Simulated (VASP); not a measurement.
# BiO (R3m) in VASP: a series of runs

The runs below take BiO through single point, with PBE, r2SCAN.

Everything below comes from runs of VASP 6.6.1. Logs are shortened: lines on timing, memory, paths and dates and some standing lists are left out, and cuts for length are marked.

**1. The crystal as given**

Symmetry: R3m, No. 160, trigonal system. The conventional cell has a = 4.000 Å, b = 4.000 Å, c = 9.367 Å, α = 90.00°, β = 90.00°, γ = 120.00°. Bi (site symmetry 3m) has 4 O at 2.41 to 2.44 Å as nearest neighbours. O (site symmetry 3m) is surrounded by 4 Bi at 2.41 to 2.44 Å.

The cell comes from a database or a generator and needn't be the stable form of this composition.

**2. Single point, PBE**

Contents of INCAR:

```
SYSTEM = BiO
  ALGO = Fast
  EDIFF = 1E-7
  ENCUT = 520
  GGA = PE
  ISIF = 2
  ISMEAR = 0
  LASPH = .TRUE.
  LCHARG = .FALSE.
  LREAL = .FALSE.
  LWAVE = .FALSE.
  NBANDS = 18
  NELM = 60
  PREC = Accurate
  SIGMA = 0.1
```

Contents of KPOINTS:

```
k-points
0
G
  6 6 6
  0 0 0
```

Contents of POSCAR:

```
BiO
1.0
    1.9998985427      1.1546419620      3.1223286876
   -1.9998985427      1.1546419620      3.1223286876
    0.0000000000     -2.3092839240      3.1223286876
Bi O
1 1
Direct
    0.0072720000      0.0072720000      0.0072720000
    0.2677280000      0.2677280000      0.2677280000
```

Potentials or basis: VASP PAW PBE potentials, release 64 (Bi_d, O).

Launch:

```sh
> cat potpaw_PBE.64/Bi_d/POTCAR potpaw_PBE.64/O/POTCAR > POTCAR
> mpirun -np 1 vasp_std > vasp.out
```

OUTCAR:

```text
SYSTEM = BiO
   EDIFF = 1E-7
   ENCUT = 520
   GGA = PE
   ISIF = 2
   ISMEAR = 0
   LASPH = .TRUE.
   LREAL = .FALSE.
   NELM = 60
   PREC = Accurate

 ion  position               nearest neighbor table
   1  0.007  0.007  0.007-   2 2.41   2 2.41   2 2.41   2 2.44
   2  0.268  0.268  0.268-   1 2.41   1 2.41   1 2.41   1 2.44

  LATTYP: Found a trigonal (rhomboedric) cell.
 ALAT       =     3.8835201396
 COS(alpha) =     0.4696106438

  Lattice vectors:

 A1 = (   1.9998985427,   1.1546419620,   3.1223286876)
 A2 = (  -1.9998985427,   1.1546419620,   3.1223286876)
 A3 = (   0.0000000000,  -2.3092839240,   3.1223286876)

Analysis of symmetry for initial positions (statically):
=====================================================================
 Subroutine PRICEL returns:
 Original cell was already a primitive cell.

 Routine SETGRP: Setting up the symmetry group for a
 trigonal (rhombohedral) supercell.

 Subroutine GETGRP returns: Found  6 space group operations
 (whereof  6 operations were pure point group operations)
 out of a pool of 12 trial point group operations.

The static configuration has the point symmetry C_3v.

Analysis of symmetry for dynamics (positions and initial velocities):
=====================================================================
 Subroutine PRICEL returns:
 Original cell was already a primitive cell.

 Routine SETGRP: Setting up the symmetry group for a
 trigonal (rhombohedral) supercell.

 Subroutine GETGRP returns: Found  6 space group operations
 (whereof  6 operations were pure point group operations)
 out of a pool of 12 trial point group operations.

The dynamic configuration has the point symmetry C_3v.

 Subroutine INISYM returns: Found  6 space group operations
 (whereof  6 operations are pure point group operations),
 and found     1 'primitive' translations

----------------------------------------------------------------------------------------

                                     Primitive cell

  volume of cell :      43.2599

  direct lattice vectors                    reciprocal lattice vectors
     1.999898543  1.154641962  3.122328688     0.250012683  0.144344890  0.106757925
    -1.999898543  1.154641962  3.122328688    -0.250012683  0.144344890  0.106757925
     0.000000000 -2.309283924  3.122328688     0.000000000 -0.288689779  0.106757925

  length of vectors
     3.883520140  3.883520140  3.883520140     0.307797082  0.307797082  0.307797082

  position of ions in fractional coordinates (direct lattice)
     0.007272000  0.007272000  0.007272000
     0.267728000  0.267728000  0.267728000

  ion indices of the primitive-cell ions
   primitive index   ion index
                 1           1
                 2           2

----------------------------------------------------------------------------------------

 KPOINTS: k-points

Automatic generation of k-mesh.
 Grid dimensions read from file:
 generate k-points for:    6    6    6

 Generating k-lattice:

  Cartesian coordinates                     Fractional coordinates (reciprocal lattice)
     0.041668780  0.024057482  0.017792988     0.166666667  0.000000000 -0.000000000
    -0.041668780  0.024057482  0.017792988     0.000000000  0.166666667 -0.000000000
     0.000000000 -0.048114963  0.017792988    -0.000000000 -0.000000000  0.166666667

  Length of vectors
     0.051299514  0.051299514  0.051299514

  Shift w.r.t. Gamma in fractional coordinates (k-lattice)
     0.000000000  0.000000000  0.000000000

 Subroutine IBZKPT returns following result:
 ===========================================

 Found     32 irreducible k-points:

 Following reciprocal coordinates:
            Coordinates               Weight
  0.000000  0.000000  0.000000      1.000000
  0.166667 -0.000000  0.000000      6.000000
  0.333333 -0.000000  0.000000      6.000000
  0.500000 -0.000000  0.000000      3.000000
  0.166667  0.166667  0.000000      6.000000
  0.333333  0.166667  0.000000     12.000000
[... 16 lines left out ...]
  0.500000  0.500000  0.166667      6.000000
 -0.333333  0.500000  0.166667     12.000000
 [... further k-points ...]
   k-points           NKPTS =     32   k-points in BZ     NKDIM =     32   number of bands    NBANDS=     18
   number of dos      NEDOS =    301   number of ions     NIONS =      2
   total plane-waves  NPLWV =  27000
   dimension x,y,z NGX =    30 NGY =   30 NGZ =   30
   dimension x,y,z NGXF=    60 NGYF=   60 NGZF=   60
   ions per type =               1   1
   NGX,Y,Z   is equivalent  to a cutoff of  12.84, 12.84, 12.84 a.u.
   NGXF,Y,Z  is equivalent  to a cutoff of  25.68, 25.68, 25.68 a.u.
 SYSTEM =  BiO
   PREC   = accura    normal or accurate (medium, high low for compatibility)
   ISTART =      0    job   : 0-new  1-cont  2-samecut
   ICHARG =      2    charge: 1-file 2-atom 10-const
   ISPIN  =      1    spin polarized calculation?
   LNONCOLLINEAR =      F non collinear calculations
   LSORBIT =      F    spin-orbit coupling
   LASPH  =      T    aspherical Exc in radial PAW
   ENCUT  =  520.0 eV  38.22 Ry    6.18 a.u.   7.22  7.22  7.22*2*pi/ulx,y,z
   NELM   =     60;   NELMIN=  2; NELMDL= -5     # of ELM steps
   EDIFF  = 0.1E-06   stopping-criterion for ELM
   LREAL  =      F    real-space projection
   EDIFFG = 0.1E-05   stopping-criterion for IOM
   NSW    =      0    number of steps for IOM
   IBRION =     -1    ionic relax: 0-MD 1-quasi-New 2-CG
   NFREE  =      0    steps in history (QN), initial steepest desc. (CG)
   ISIF   =      2    stress and relaxation
   ISYM   =      2    0-nonsym 1-usesym 2-fastsym
   POTIM  = 0.5000    time-step for ionic-motion
   TEBEG  =    0.0;   TEEND  =   0.0 temperature during run
   PSTRESS=    0.0 pullay stress
   NELECT =      21.0000    total number of electrons
   NUPDOWN=      -1.0000    fix difference up-down
   EMIN   =  10.00;   EMAX   =-10.00  energy-range for DOS
   EFERMI =   0.00;   METHOD = LEGACY
   ISMEAR =     0;   SIGMA  =   0.10  broadening in eV -4-tet -1-fermi 0-gaus
   EFERMI_NEDOS =   21; number of points for ismear=-14 and -15
   IALGO  =     68    algorithm
   IMIX   =      4    mixing-type and parameters
     AMIX     =   0.40;   BMIX     =  1.00
     AMIX_MAG =   1.60;   BMIX_MAG =  1.00
  volume/ion in A,a.u.               =      21.63       145.97
  Fermi-wavevector in a.u.,A,eV,Ry     =   1.286628  2.431374 22.523229  1.655411
  Thomas-Fermi vector in A             =   2.418691
   LORBIT       =      0    0 simple, 1 ext, 2 COOP (PROOUT), +10 PAW based schemes
   GGA     = PE    functional components
   LHFCALC =     F    Hartree Fock is set to
   AEXX    =    0.0000 exact exchange contribution
   IVDW    =     0    specifies the selected vdW correction
   LEPSILON=     F    determine dielectric tensor
   LRPA    =     F    only Hartree local field effects (RPA)
 non-spin polarized calculation
 RMM-DIIS sequential band-by-band and
 Gauss-broadening in eV      SIGMA  =   0.10
  energy-cutoff  :      520.00
  volume of cell :       43.26
 maximum number of plane-waves:      1182
 NGX is ok and might be reduce to    30
   NGX = 15   NGY = 15   NGZ = 15

 number of electron      21.0000002 magnetization

 Free energy of the ion-electron system (eV)
  ---------------------------------------------------
  ext. energy  EPLUGINS =         0.00000000
  ---------------------------------------------------
  free energy    TOTEN  =        -9.89714474 eV

  energy without entropy =       -9.89106752  energy(sigma->0) =       -9.89410613

 E-fermi :   6.6719     XC(G=0):  -9.7717

 val. band max:        6.6474043084   @ k =  -0.3333   0.3333   0.3333
 cond. band min:       6.6780318501   @ k =   0.5000   0.1667   0.0000
 fundamental gap:      0.0306275417
 Fermi energy:         6.6718523762

 k-point     1 :       0.0000    0.0000    0.0000
  band No.  band energies     occupation
      1     -17.1948      2.00000
      2     -17.1948      2.00000
      3     -17.1783      2.00000
      4     -17.1574      2.00000
      5     -17.1574      2.00000
      6     -12.9938      2.00000
[... 10 lines left out ...]
     17      17.0190      0.00000
     18      18.6801      0.00000

 k-point     2 :       0.1667   -0.0000    0.0000
  band No.  band energies     occupation
      1     -17.2101      2.00000
      2     -17.1890      2.00000
      3     -17.1736      2.00000
      4     -17.1564      2.00000
      5     -17.1545      2.00000
      6     -12.8384      2.00000
[... 10 lines left out ...]
     17      16.4884      0.00000
     18      19.8521      0.00000

 k-point     3 :       0.3333   -0.0000    0.0000
  band No.  band energies     occupation
      1     -17.2427      2.00000
      2     -17.1856      2.00000
      3     -17.1741      2.00000
      4     -17.1464      2.00000
      5     -17.1364      2.00000
      6     -12.4971      2.00000
[... 10 lines left out ...]
     17      17.1956      0.00000
     18      20.4439      0.00000

 k-point     4 :       0.5000   -0.0000    0.0000
  band No.  band energies     occupation
      1     -17.2591      2.00000
      2     -17.1868      2.00000
      3     -17.1763      2.00000
      4     -17.1384      2.00000
      5     -17.1252      2.00000
      6     -12.3074      2.00000
[... 375 lines left out ...]
      4     -17.1449      2.00000
      5     -17.1363      2.00000
      6     -12.2643      2.00000
[... 10 lines left out ...]
     17      19.3637      0.00000
     18      20.5235      0.00000

 k-point    23 :       0.5000    0.5000    0.1667
  band No.  band energies     occupation
      1     -17.2946      2.00000
      2     -17.1778      2.00000
      3     -17.1494      2.00000
      4     -17.1368      2.00000
      5     -17.1254      2.00000
      6     -12.1286      2.00000
[... 10 lines left out ...]
     17      19.3123      0.00000
     18      20.7224      0.00000

 k-point    24 :      -0.3333    0.5000    0.1667
  band No.  band energies     occupation
      1     -17.2903      2.00000
      2     -17.1757      2.00000
      3     -17.1520      2.00000
      4     -17.1424      2.00000
      5     -17.1234      2.00000
      6     -12.0693      2.00000
[... 10 lines left out ...]
     17      19.3853      0.00000
     18      21.4888      0.00000

 [... further k-points ...]

------------------------ aborting loop because EDIFF is reached ----------------------------------------

  FORCE on cell =-STRESS in cart. coord.  units (eV):
  Direction    XX          YY          ZZ          XY          YZ          ZX
  --------------------------------------------------------------------------------------
  -------------------------------------------------------------------------------------
  Total        0.1481012      0.1481012      0.1020387      0.0000000     -0.0000000      0.0000000
  in kB        5.4850936      5.4850936      3.7791162      0.0000000     -0.0000000      0.0000000
  external PRESSURE =       4.9164345 kB  Pullay stress =       0.0000000 kB

 VOLUME and BASIS-vectors are now :
 -----------------------------------------------------------------------------
  energy-cutoff  :      520.00
  volume of cell :       43.26
      direct lattice vectors                 reciprocal lattice vectors
     1.999898543  1.154641962  3.122328688     0.250012683  0.144344890  0.106757925
    -1.999898543  1.154641962  3.122328688    -0.250012683  0.144344890  0.106757925
     0.000000000 -2.309283924  3.122328688     0.000000000 -0.288689779  0.106757925

 POSITION                                       TOTAL-FORCE (eV/Angst)
 -----------------------------------------------------------------------------------
      0.00000      0.00000      0.06812         0.000000      0.000000      0.053612
      0.00000      0.00000      2.50780         0.000000     -0.000000     -0.053612
 -----------------------------------------------------------------------------------
    total drift:                               -0.000000     -0.000000      0.000358

  FREE ENERGIE OF THE ION-ELECTRON SYSTEM (eV)
  ---------------------------------------------------
  free  energy   TOTEN  =        -9.8971447428 eV

  energy  without entropy=       -9.8910675158  energy(sigma->0) =       -9.89410613
```

Wall time 42 s (1 thread of Intel Xeon Platinum 8259CL at 2.50GHz (Skylake/Cascade Lake), shared host); peak memory 0.17 GiB.

What came out:

* Free energy: -9.8971 eV
* Pressure: 0.5 GPa
* Largest force: 0.054 eV/Å
* Band gap on the k mesh: none (metal or under the smearing width)

Forces in eV/Å, atoms in the order of the input:
```
Bi   0.000  0.000  0.054
O    0.000  0.000 -0.054
```

Caveat: spin-orbit coupling is left out, which moves the levels of the heavy elements; an odd number of electrons without spin polarisation forces a metal; a magnetic or distorted state may lie lower.

[end of part 1 of 2]
